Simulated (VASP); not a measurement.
# Y7P8 (a cell with a defect): single point with PBEsol

Y7P8 (a cell with a defect):

```
Y P
1.0
     0.00000    5.69979    5.69979
     5.69979    0.00000    5.69979
     5.69979    5.69979    0.00000
Y P
7 8
Direct
  0.24888 0.25068 0.25043
  0.24883 0.25069 0.75045
  0.24887 0.75072 0.25037
  0.24876 0.75066 0.75047
  0.74882 0.25066 0.25045
  0.74884 0.25070 0.75041
  0.74890 0.75065 0.25045
  0.99892 0.00061 0.00055
  0.00576 0.00743 0.49367
  0.00562 0.49382 0.00730
  0.00572 0.49385 0.49370
  0.49211 0.00744 0.00730
  0.49201 0.00744 0.49370
  0.49215 0.49385 0.00728
  0.49893 0.50060 0.50055
```

| Quantity | Value |
| --- | --- |
| Program | VASP 6.6.1 |
| Task | single point |
| Functional | PBEsol |
| Potentials or basis | VASP PAW PBE potentials, release 64 (Y_sv, P) |
| Cutoff | 520 eV |
| k mesh | 2 × 2 × 2 |
| Occupations | methfessel-paxton, width 0.15 eV |
| Spin | no spin polarisation |
| Dipole correction | no |
| Further INCAR settings | LREAL = Auto; ALGO = Fast; EDIFF = 1e-06; NBANDS = 72 |

```yaml
Pressure: -3.3 GPa
Largest_force: 0.013 eV/Å
Band_gap_on_the_k_mesh: none (metal or under the smearing width)
```

Forces on the atoms (eV/Å):
```
Y    0.001  0.000 -0.001
Y    0.000  0.000  0.001
Y    0.001  0.001 -0.001
Y   -0.001  0.001  0.001
Y    0.001  0.001  0.000
Y    0.000 -0.001  0.000
Y    0.001 -0.002 -0.002
P   -0.002 -0.001  0.000
P    0.002 -0.001  0.012
P    0.001  0.013  0.001
P   -0.013  0.000 -0.001
P    0.011  0.001  0.001
P    0.000 -0.011  0.001
P   -0.001 -0.001 -0.012
P   -0.001 -0.001  0.000
```

Levels at points of the mesh, in eV from the Fermi level:
```tsv
k point	band 56	band 57	band 58	band 59	band 60	band 61
(0.00, 0.00, 0.00)	-0.24	-0.24	0.22	0.22	0.22	0.82
(0.50, 0.00, 0.00)	-0.95	-0.94	-0.94	0.15	0.15	1.90
(0.00, 0.50, 0.00)	-0.95	-0.94	-0.94	0.15	0.15	1.90
(0.00, 0.00, 0.50)	-0.95	-0.94	-0.94	0.15	0.15	1.90
(0.50, 0.50, 0.50)	-0.95	-0.94	-0.94	0.15	0.15	1.90
(0.50, 0.50, 0.00)	-0.62	-0.12	-0.12	-0.08	-0.08	0.61
(0.00, 0.50, 0.50)	-0.62	-0.12	-0.12	-0.08	-0.08	0.61
(0.50, 0.00, 0.50)	-0.62	-0.12	-0.12	-0.08	-0.08	0.61
```

Wall time 15 min on 1 thread of Intel(R) Xeon(R) Platinum 8259CL CPU @ 2.50GHz (Skylake/Cascade Lake) (shared host), peak memory 0.55 GiB.

Caveat: the k mesh is coarse (spacing up to 0.48 Å⁻¹), so the values aren't converged; the PAW data sets were made with another functional, which shifts forces and pressure a little.
